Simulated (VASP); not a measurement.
# MgCu4Sn (F-43m) in VASP: notebook, part 2 of 2

VASP 6.6.1. Earlier steps stand in the parts before.

## 4. Single point, r2SCAN

This run uses another cell than the first one, of 13.97 Å³/atom.

Input file POSCAR:

```
MgCu4Sn
1.0
    0.0000000000      3.4734630800      3.4734630800
    3.4734630800      0.0000000000      3.4734630800
    3.4734630800      3.4734630800      0.0000000000
Mg Cu Sn
1 4 1
Direct
    0.2500000000      0.2500000000      0.2500000000
    0.6244931125      0.6244931125      0.6244931125
    0.1265206625      0.6244931125      0.6244931125
    0.6244931125      0.6244931125      0.1265206625
    0.6244931125      0.1265206625      0.6244931125
    0.0000000000      0.0000000000      0.0000000000
```

Input file INCAR.step1:

```
SYSTEM = MgCu4Sn
PREC     = Accurate       ! precision mode
ENCUT    = 520            ! plane-wave cutoff, eV
ISMEAR   = -1             ! smearing method
SIGMA    = 0.1            ! smearing width, eV
LREAL    = .False.        ! projectors in reciprocal space
LASPH    = .True.         ! aspherical terms in the spheres
NELM     = 60             ! most SCF steps
NBANDS   = 39             ! bands
GGA      = PE             ! functional
ALGO     = Normal         ! electronic algorithm
EDIFF    = 1E-4           ! SCF threshold, eV
LWAVE    = .True.         ! write WAVECAR
LCHARG   = .False.        ! write CHGCAR
```

Input file INCAR.step2:

```
SYSTEM = MgCu4Sn
PREC     = Accurate       ! precision mode
ENCUT    = 520            ! plane-wave cutoff, eV
EDIFF    = 1E-6           ! SCF threshold, eV
ISMEAR   = -1             ! smearing method
SIGMA    = 0.1            ! smearing width, eV
LREAL    = .False.        ! projectors in reciprocal space
LASPH    = .True.         ! aspherical terms in the spheres
NELM     = 60             ! most SCF steps
ALGO     = Normal         ! electronic algorithm
ISIF     = 2              ! what is computed and relaxed
LWAVE    = .False.        ! write WAVECAR
LCHARG   = .False.        ! write CHGCAR
METAGGA  = R2SCAN         ! meta-GGA
LMIXTAU  = .True.       
NBANDS   = 39             ! bands
ISTART   = 1
```

Input file KPOINTS:

```
regular mesh
0
Gamma
  8 8 8
  0 0 0
```

Potentials or basis: VASP PAW PBE potentials, release 64 (Mg, Cu, Sn_d).

The run is started by

```bash
> cat potpaw_PBE.64/Mg/POTCAR potpaw_PBE.64/Cu/POTCAR potpaw_PBE.64/Sn_d/POTCAR > POTCAR
> cp INCAR.step1 INCAR
> mpirun -np 1 vasp_std > vasp.out
> cp INCAR.step2 INCAR
> mpirun -np 1 vasp_std > vasp.out
```

OUTCAR:

```text
SYSTEM = MgCu4Sn
   PREC = Accurate
   ENCUT = 520
   EDIFF = 1E-6
   ISMEAR = -1
   LREAL = .False.
   LASPH = .True.
   NELM = 60
   ISIF = 2
   METAGGA = R2SCAN
   ISTART = 1

 ion  position               nearest neighbor table
   1  0.250  0.250  0.250-   3 2.88   4 2.88   5 2.88   2 2.88   2 2.88   2 2.88   4 2.88   4 2.88
                             5 2.88   3 2.88   3 2.88   5 2.88   6 3.01   6 3.01   6 3.01   6 3.01
   2  0.624  0.624  0.624-   3 2.45   4 2.45   5 2.45   3 2.47   5 2.47   4 2.47   1 2.88   1 2.88
                             1 2.88   6 2.88   6 2.88   6 2.88
   3  0.127  0.624  0.624-   2 2.45   4 2.45   5 2.45   5 2.47   4 2.47   2 2.47   1 2.88   1 2.88
                             1 2.88   6 2.88   6 2.88   6 2.88
   4  0.624  0.624  0.127-   2 2.45   3 2.45   5 2.45   5 2.47   3 2.47   2 2.47   1 2.88   1 2.88
                             1 2.88   6 2.88   6 2.88   6 2.88
[... 1220 lines left out ...]
  in kB       24.8159141     24.8159141     24.8159141      0.0000000     -0.0000000      0.0000000
  external PRESSURE =      24.8159141 kB  Pullay stress =       0.0000000 kB

 VOLUME and BASIS-vectors are now :
 -----------------------------------------------------------------------------
  energy-cutoff  :      520.00
  volume of cell :       83.81
      direct lattice vectors                 reciprocal lattice vectors
     0.000000000  3.473463080  3.473463080    -0.143948558  0.143948558  0.143948558
     3.473463080  0.000000000  3.473463080     0.143948558 -0.143948558  0.143948558
     3.473463080  3.473463080  0.000000000     0.143948558  0.143948558 -0.143948558

 POSITION                                       TOTAL-FORCE (eV/Angst)
 -----------------------------------------------------------------------------------
      1.73673      1.73673      1.73673         0.000000     -0.000000     -0.000000
      4.33831      4.33831      4.33831        -0.001668     -0.001668     -0.001668
      4.33831      2.60862      2.60862        -0.001668      0.001668      0.001668
      2.60862      2.60862      4.33831         0.001668      0.001668     -0.001668
      2.60862      4.33831      2.60862         0.001668     -0.001668      0.001668
      0.00000      0.00000      0.00000         0.000000     -0.000000      0.000000
 -----------------------------------------------------------------------------------
    total drift:                                0.000013      0.000013      0.000013

  FREE ENERGIE OF THE ION-ELECTRON SYSTEM (eV)
  ---------------------------------------------------
  free  energy   TOTEN  =       -72.9121197822 eV

  energy  without entropy=      -72.8744062411  energy(sigma->0) =      -72.89326301
```

OUTCAR.step1:

```text
SYSTEM = MgCu4Sn
   PREC = Accurate
   ENCUT = 520
   ISMEAR = -1
   LREAL = .False.
   LASPH = .True.
[... 1250 lines left out ...]
      2.60862      2.60862      4.33831        -0.003460     -0.003460      0.003460
      2.60862      4.33831      2.60862        -0.003460      0.003460     -0.003460
      0.00000      0.00000      0.00000        -0.000000     -0.000000     -0.000000
 -----------------------------------------------------------------------------------
    total drift:                                0.000000      0.000000      0.000000

  FREE ENERGIE OF THE ION-ELECTRON SYSTEM (eV)
  ---------------------------------------------------
  free  energy   TOTEN  =       -20.9332331417 eV

  energy  without entropy=      -20.8912279812  energy(sigma->0) =      -20.91223056
```

OSZICAR.step1:

```text
N       E                     dE             d eps       ncg     rms          rms(c)
DAV:   1     0.543962068109E+03    0.54396E+03   -0.26217E+04  2293   0.254E+03
DAV:   2     0.501251702392E+02   -0.49384E+03   -0.47742E+03  2262   0.513E+02
DAV:   3    -0.222534625836E+02   -0.72379E+02   -0.69638E+02  2423   0.214E+02
DAV:   4    -0.250384701858E+02   -0.27850E+01   -0.27728E+01  2885   0.539E+01
DAV:   5    -0.251416440100E+02   -0.10317E+00   -0.10316E+00  3544   0.846E+00    0.178E+01
DAV:   6    -0.244108355558E+02    0.73081E+00   -0.53907E+01  2736   0.133E+02    0.113E+01
DAV:   7    -0.209992716055E+02    0.34116E+01   -0.12756E+01  2776   0.672E+01    0.182E+00
DAV:   8    -0.210767635679E+02   -0.77492E-01   -0.16557E+00  3604   0.173E+01    0.280E+00
DAV:   9    -0.209335775718E+02    0.14319E+00   -0.49314E-01  2981   0.124E+01    0.422E-01
DAV:  10    -0.209350423176E+02   -0.14647E-02   -0.26229E-02  2715   0.143E+00    0.361E-01
DAV:  11    -0.209332846702E+02    0.17576E-02   -0.39628E-03  3160   0.110E+00    0.100E-01
DAV:  12    -0.209332331417E+02    0.51528E-04   -0.69892E-04  3309   0.208E-01
   1 F= -.20933233E+02 E0= -.20912231E+02  d E =-.420052E-01
```

It took 3.5 min on 1 thread of Intel Xeon 6975P-C (Granite Rapids), shared host; peak memory 0.3 GiB.

What came out:

* Free energy: -72.9121 eV
* Pressure: 2.5 GPa
* Band gap on the k mesh: zero (bands 30 and 31 overlap by 1.41 eV)

Forces on the atoms (eV/Å):
```
Mg   0.000  0.000  0.000
Cu  -0.002 -0.002 -0.002
Cu  -0.002  0.002  0.002
Cu   0.002  0.002 -0.002
Cu   0.002 -0.002  0.002
Sn   0.000  0.000  0.000
```

Caveat: the PAW data sets were made with another functional, which shifts forces and pressure a little; spin-orbit coupling is left out, which moves the levels of the heavy elements.

## 5. Single point, r2SCAN

This run uses another cell than the first one, of 14.25 Å³/atom.

Input file POSCAR:

```
MgCu4Sn
1.0
    0.0000000000      3.4969331417      3.4969331417
    3.4969331417      0.0000000000      3.4969331417
    3.4969331417      3.4969331417      0.0000000000
Mg Cu Sn
1 4 1
Direct
    0.2500000000      0.2500000000      0.2500000000
    0.6244931150      0.6244931150      0.6244931150
    0.1265206551      0.6244931150      0.6244931150
    0.6244931150      0.6244931150      0.1265206551
    0.6244931150      0.1265206551      0.6244931150
    0.0000000000      0.0000000000      0.0000000000
```

Input file INCAR.step1:

```
SYSTEM = MgCu4Sn
ALGO = Normal ; EDIFF = 1E-4
ENCUT = 520 ; GGA = PE
ISMEAR = -1 ; LASPH = .True.
LCHARG = .False. ; LREAL = .False.
LWAVE = .True. ; NBANDS = 39
NELM = 60 ; PREC = Accurate
SIGMA = 0.1
```

Input file INCAR.step2:

```
SYSTEM = MgCu4Sn
ALGO = Normal ; EDIFF = 1E-7
ENCUT = 520 ; ISIF = 2
ISMEAR = -1 ; ISTART = 1
LASPH = .True. ; LCHARG = .True.
LELF = .True. ; LMIXTAU = .True.
LREAL = .False. ; LVHAR = .True.
LWAVE = .False. ; METAGGA = R2SCAN
NBANDS = 39 ; NELM = 60
PREC = Accurate ; SIGMA = 0.1
```

Input file KPOINTS:

```
k-points
0
Gamma
  8 8 8
  0 0 0
```

Potentials or basis: VASP PAW PBE potentials, release 64 (Mg, Cu, Sn_d).

The run is started by

```bash
> cat potpaw_PBE.64/Mg/POTCAR potpaw_PBE.64/Cu/POTCAR potpaw_PBE.64/Sn_d/POTCAR > POTCAR
> cp INCAR.step1 INCAR
> mpirun -np 1 vasp_std > vasp.out
> cp INCAR.step2 INCAR
> mpirun -np 1 vasp_std > vasp.out
```

OUTCAR:

```text
SYSTEM = MgCu4Sn
   EDIFF = 1E-7
   ENCUT = 520
   ISIF = 2
   ISMEAR = -1
   ISTART = 1
   LASPH = .True.
   LREAL = .False.
   METAGGA = R2SCAN
   NELM = 60
   PREC = Accurate

 ion  position               nearest neighbor table
   1  0.250  0.250  0.250-   3 2.90   5 2.90   3 2.90   4 2.90   4 2.90   5 2.90   2 2.90   2 2.90
                             2 2.90   3 2.90   4 2.90   5 2.90   6 3.03   6 3.03   6 3.03   6 3.03
   2  0.624  0.624  0.624-   3 2.46   4 2.46   5 2.46   3 2.48   5 2.48   4 2.48   1 2.90   1 2.90
                             1 2.90   6 2.90   6 2.90   6 2.90
   3  0.127  0.624  0.624-   2 2.46   4 2.46   5 2.46   5 2.48   4 2.48   2 2.48   1 2.90   1 2.90
                             1 2.90   6 2.90   6 2.90   6 2.90
   4  0.624  0.624  0.127-   2 2.46   3 2.46   5 2.46   5 2.48   3 2.48   2 2.48   1 2.90   1 2.90
                             1 2.90   6 2.90   6 2.90   6 2.90
   5  0.624  0.127  0.624-   2 2.46   3 2.46   4 2.46   3 2.48   4 2.48   2 2.48   1 2.90   1 2.90
                             1 2.90   6 2.90   6 2.90   6 2.90
   6  0.000  0.000  0.000-   3 2.90   4 2.90   5 2.90   2 2.90   2 2.90   2 2.90   5 2.90   3 2.90
                             5 2.90   4 2.90   3 2.90   4 2.90   1 3.03   1 3.03   1 3.03   1 3.03

  LATTYP: Found a face centered cubic cell.
 ALAT       =     6.9938662834

  Lattice vectors:

 A1 = (   0.0000000000,   3.4969331417,   3.4969331417)
 A2 = (   3.4969331417,   0.0000000000,   3.4969331417)
 A3 = (   3.4969331417,   3.4969331417,   0.0000000000)

Analysis of symmetry for initial positions (statically):
=====================================================================
 Subroutine PRICEL returns:
 Original cell was already a primitive cell.

 Routine SETGRP: Setting up the symmetry group for a
 face centered cubic supercell.

 Subroutine GETGRP returns: Found 24 space group operations
 (whereof 24 operations were pure point group operations)
 out of a pool of 48 trial point group operations.

The static configuration has the point symmetry T_d .

Analysis of symmetry for dynamics (positions and initial velocities):
=====================================================================
 Subroutine PRICEL returns:
 Original cell was already a primitive cell.

 Routine SETGRP: Setting up the symmetry group for a
 face centered cubic supercell.

 Subroutine GETGRP returns: Found 24 space group operations
 (whereof 24 operations were pure point group operations)
 out of a pool of 48 trial point group operations.

The dynamic configuration has the point symmetry T_d .

 Subroutine INISYM returns: Found 24 space group operations
 (whereof 24 operations are pure point group operations),
 and found     1 'primitive' translations

----------------------------------------------------------------------------------------

                                     Primitive cell

  volume of cell :      85.5248

  direct lattice vectors                    reciprocal lattice vectors
     0.000000000  3.496933142  3.496933142    -0.142982431  0.142982431  0.142982431
     3.496933142  0.000000000  3.496933142     0.142982431 -0.142982431  0.142982431
     3.496933142  3.496933142  0.000000000     0.142982431  0.142982431 -0.142982431

  length of vectors
     4.945410276  4.945410276  4.945410276     0.247652834  0.247652834  0.247652834

  position of ions in fractional coordinates (direct lattice)
     0.250000000  0.250000000  0.250000000
     0.624493115  0.624493115  0.624493115
     0.126520655  0.624493115  0.624493115
     0.624493115  0.624493115  0.126520655
[... 65 lines left out ...]
   k-points           NKPTS =     29   k-points in BZ     NKDIM =     29   number of bands    NBANDS=     39
   number of dos      NEDOS =    301   number of ions     NIONS =      6
   total plane-waves  NPLWV =  64000
   dimension x,y,z NGX =    40 NGY =   40 NGZ =   40
   dimension x,y,z NGXF=    80 NGYF=   80 NGZF=   80
   ions per type =               1   4   1
   NGX,Y,Z   is equivalent  to a cutoff of  13.45, 13.45, 13.45 a.u.
   NGXF,Y,Z  is equivalent  to a cutoff of  26.89, 26.89, 26.89 a.u.
 SYSTEM =  MgCu4Sn
   PREC   = accura    normal or accurate (medium, high low for compatibility)
   ISTART =      1    job   : 0-new  1-cont  2-samecut
   ICHARG =      0    charge: 1-file 2-atom 10-const
   ISPIN  =      1    spin polarized calculation?
   LNONCOLLINEAR =      F non collinear calculations
   LSORBIT =      F    spin-orbit coupling
   LASPH  =      T    aspherical Exc in radial PAW
   ENCUT  =  520.0 eV  38.22 Ry    6.18 a.u.   9.20  9.20  9.20*2*pi/ulx,y,z
   NELM   =     60;   NELMIN=  2; NELMDL=  0     # of ELM steps
   EDIFF  = 0.1E-06   stopping-criterion for ELM
   LREAL  =      F    real-space projection
   EDIFFG = 0.1E-05   stopping-criterion for IOM
   NSW    =      0    number of steps for IOM
   IBRION =     -1    ionic relax: 0-MD 1-quasi-New 2-CG
   NFREE  =      0    steps in history (QN), initial steepest desc. (CG)
   ISIF   =      2    stress and relaxation
   ISYM   =      2    0-nonsym 1-usesym 2-fastsym
   POTIM  = 0.5000    time-step for ionic-motion
   TEBEG  =    0.0;   TEEND  =   0.0 temperature during run
   PSTRESS=    0.0 pullay stress
   NELECT =      60.0000    total number of electrons
   NUPDOWN=      -1.0000    fix difference up-down
   EMIN   =  10.00;   EMAX   =-10.00  energy-range for DOS
   EFERMI =   0.00;   METHOD = LEGACY
   ISMEAR =    -1;   SIGMA  =   0.10  broadening in eV -4-tet -1-fermi 0-gaus
   EFERMI_NEDOS =   21; number of points for ismear=-14 and -15
   IALGO  =     38    algorithm
   IMIX   =      4    mixing-type and parameters
     AMIX     =   0.40;   BMIX     =  1.00
     AMIX_MAG =   1.60;   BMIX_MAG =  1.00
  volume/ion in A,a.u.               =      14.25        96.19
  Fermi-wavevector in a.u.,A,eV,Ry     =   1.454659  2.748907 28.790381  2.116033
  Thomas-Fermi vector in A             =   2.571784
   LORBIT       =      0    0 simple, 1 ext, 2 COOP (PROOUT), +10 PAW based schemes
   METAGGA = R2SCAN    functional components
   LHFCALC =     F    Hartree Fock is set to
   AEXX    =    0.0000 exact exchange contribution
   IVDW    =     0    specifies the selected vdW correction
   LEPSILON=     F    determine dielectric tensor
   LRPA    =     F    only Hartree local field effects (RPA)
 non-spin polarized calculation
  energy-cutoff  :      520.00
  volume of cell :       85.52
 maximum number of plane-waves:      2332
 NGX is ok and might be reduce to    40
   NGX = 19   NGY = 19   NGZ = 19

 number of electron      59.9999959 magnetization

 Free energy of the ion-electron system (eV)
  ---------------------------------------------------
  ext. energy  EPLUGINS =         0.00000000
  ---------------------------------------------------
  free energy    TOTEN  =       -72.92646352 eV

  energy without entropy =      -72.88798639  energy(sigma->0) =      -72.90722495

 E-fermi :   7.7305     XC(G=0): -12.7867

 val. band max:        7.7169082188   @ k =  -0.2500   0.3750   0.1250
 cond. band min:       7.7322567057   @ k =   0.5000   0.3750   0.0000
 fundamental gap:      0.0153484869
 Fermi energy:         7.7305355736

 k-point     1 :       0.0000    0.0000    0.0000
  band No.  band energies     occupation
      1     -14.3476      2.00000
      2     -14.3475      2.00000
      3     -14.3475      2.00000
      4     -14.3393      2.00000
      5     -14.3393      2.00000
      6      -3.2091      2.00000
[... 997 lines left out ...]
     38      17.0322      0.00000
     39      17.4791      0.00000

 [... further k-points ...]

------------------------ aborting loop because EDIFF is reached ----------------------------------------

  FORCE on cell =-STRESS in cart. coord.  units (eV):
  Direction    XX          YY          ZZ          XY          YZ          ZX
  --------------------------------------------------------------------------------------
  -------------------------------------------------------------------------------------
  Total        0.0145464      0.0145464      0.0145464     -0.0000000     -0.0000000     -0.0000000
  in kB        0.2725043      0.2725043      0.2725043     -0.0000000     -0.0000000     -0.0000000
  external PRESSURE =       0.2725043 kB  Pullay stress =       0.0000000 kB

 VOLUME and BASIS-vectors are now :
 -----------------------------------------------------------------------------
  energy-cutoff  :      520.00
  volume of cell :       85.52
      direct lattice vectors                 reciprocal lattice vectors
     0.000000000  3.496933142  3.496933142    -0.142982431  0.142982431  0.142982431
     3.496933142  0.000000000  3.496933142     0.142982431 -0.142982431  0.142982431
     3.496933142  3.496933142  0.000000000     0.142982431  0.142982431 -0.142982431

 POSITION                                       TOTAL-FORCE (eV/Angst)
 -----------------------------------------------------------------------------------
      1.74847      1.74847      1.74847         0.000000      0.000000      0.000000
      4.36762      4.36762      4.36762        -0.005697     -0.005697     -0.005697
      4.36762      2.62624      2.62624        -0.005697      0.005697      0.005697
      2.62624      2.62624      4.36762         0.005697      0.005697     -0.005697
      2.62624      4.36762      2.62624         0.005697     -0.005697      0.005697
      0.00000      0.00000      0.00000         0.000000      0.000000      0.000000
 -----------------------------------------------------------------------------------
    total drift:                                0.000016      0.000016      0.000016

  FREE ENERGIE OF THE ION-ELECTRON SYSTEM (eV)
  ---------------------------------------------------
  free  energy   TOTEN  =       -72.9264635196 eV

  energy  without entropy=      -72.8879863896  energy(sigma->0) =      -72.90722495
```

It took 4.3 min on 1 thread of Intel Xeon 6975P-C (Granite Rapids), shared host; peak memory 0.3 GiB.

What came out:

| Quantity | Value |
| --- | --- |
| Free energy | -72.9265 eV |
| Pressure | 0.0 GPa |
| Largest force | 0.010 eV/Å |
| Band gap on the k mesh | zero (bands 30 and 31 overlap by 1.40 eV) |

Forces on the atoms (eV/Å):
```
Mg   0.000  0.000  0.000
Cu  -0.006 -0.006 -0.006
Cu  -0.006  0.006  0.006
Cu   0.006  0.006 -0.006
Cu   0.006 -0.006  0.006
Sn   0.000  0.000  0.000
```

Caveat: the PAW data sets were made with another functional, which shifts forces and pressure a little; spin-orbit coupling is left out, which moves the levels of the heavy elements.

## 6. The runs side by side

| cell | gap on the mesh (eV) | pressure (GPa) |
| --- | --- | --- |
| a = 4.844 Å, angles 60.0°, 6 atoms | none | 8.3 |
| a = 4.879 Å, angles 60.0°, 6 atoms | none | 5.2 |
| a = 4.912 Å, angles 60.0°, 6 atoms | none | 2.5 |
| a = 4.945 Å, angles 60.0°, 6 atoms | none | 0.0 |

Alike in all rows: task single point; level r2SCAN; potentials or basis VASP PAW PBE potentials, release 64 (Mg, Cu, Sn_d); no spin polarisation; k mesh 8 × 8 × 8; cutoff (eV) 520; smearing fermi-dirac 0.1 eV.

Caveats: the PAW data sets were made with another functional, which shifts forces and pressure a little; spin-orbit coupling is left out, which moves the levels of the heavy elements; the cell stands under pressure (at least some runs).

Total energies depend on the potentials used, so only differences within one code and one set of settings carry meaning.

The gap in the log of VASP goes by the Fermi energy; the results here count the filled bands.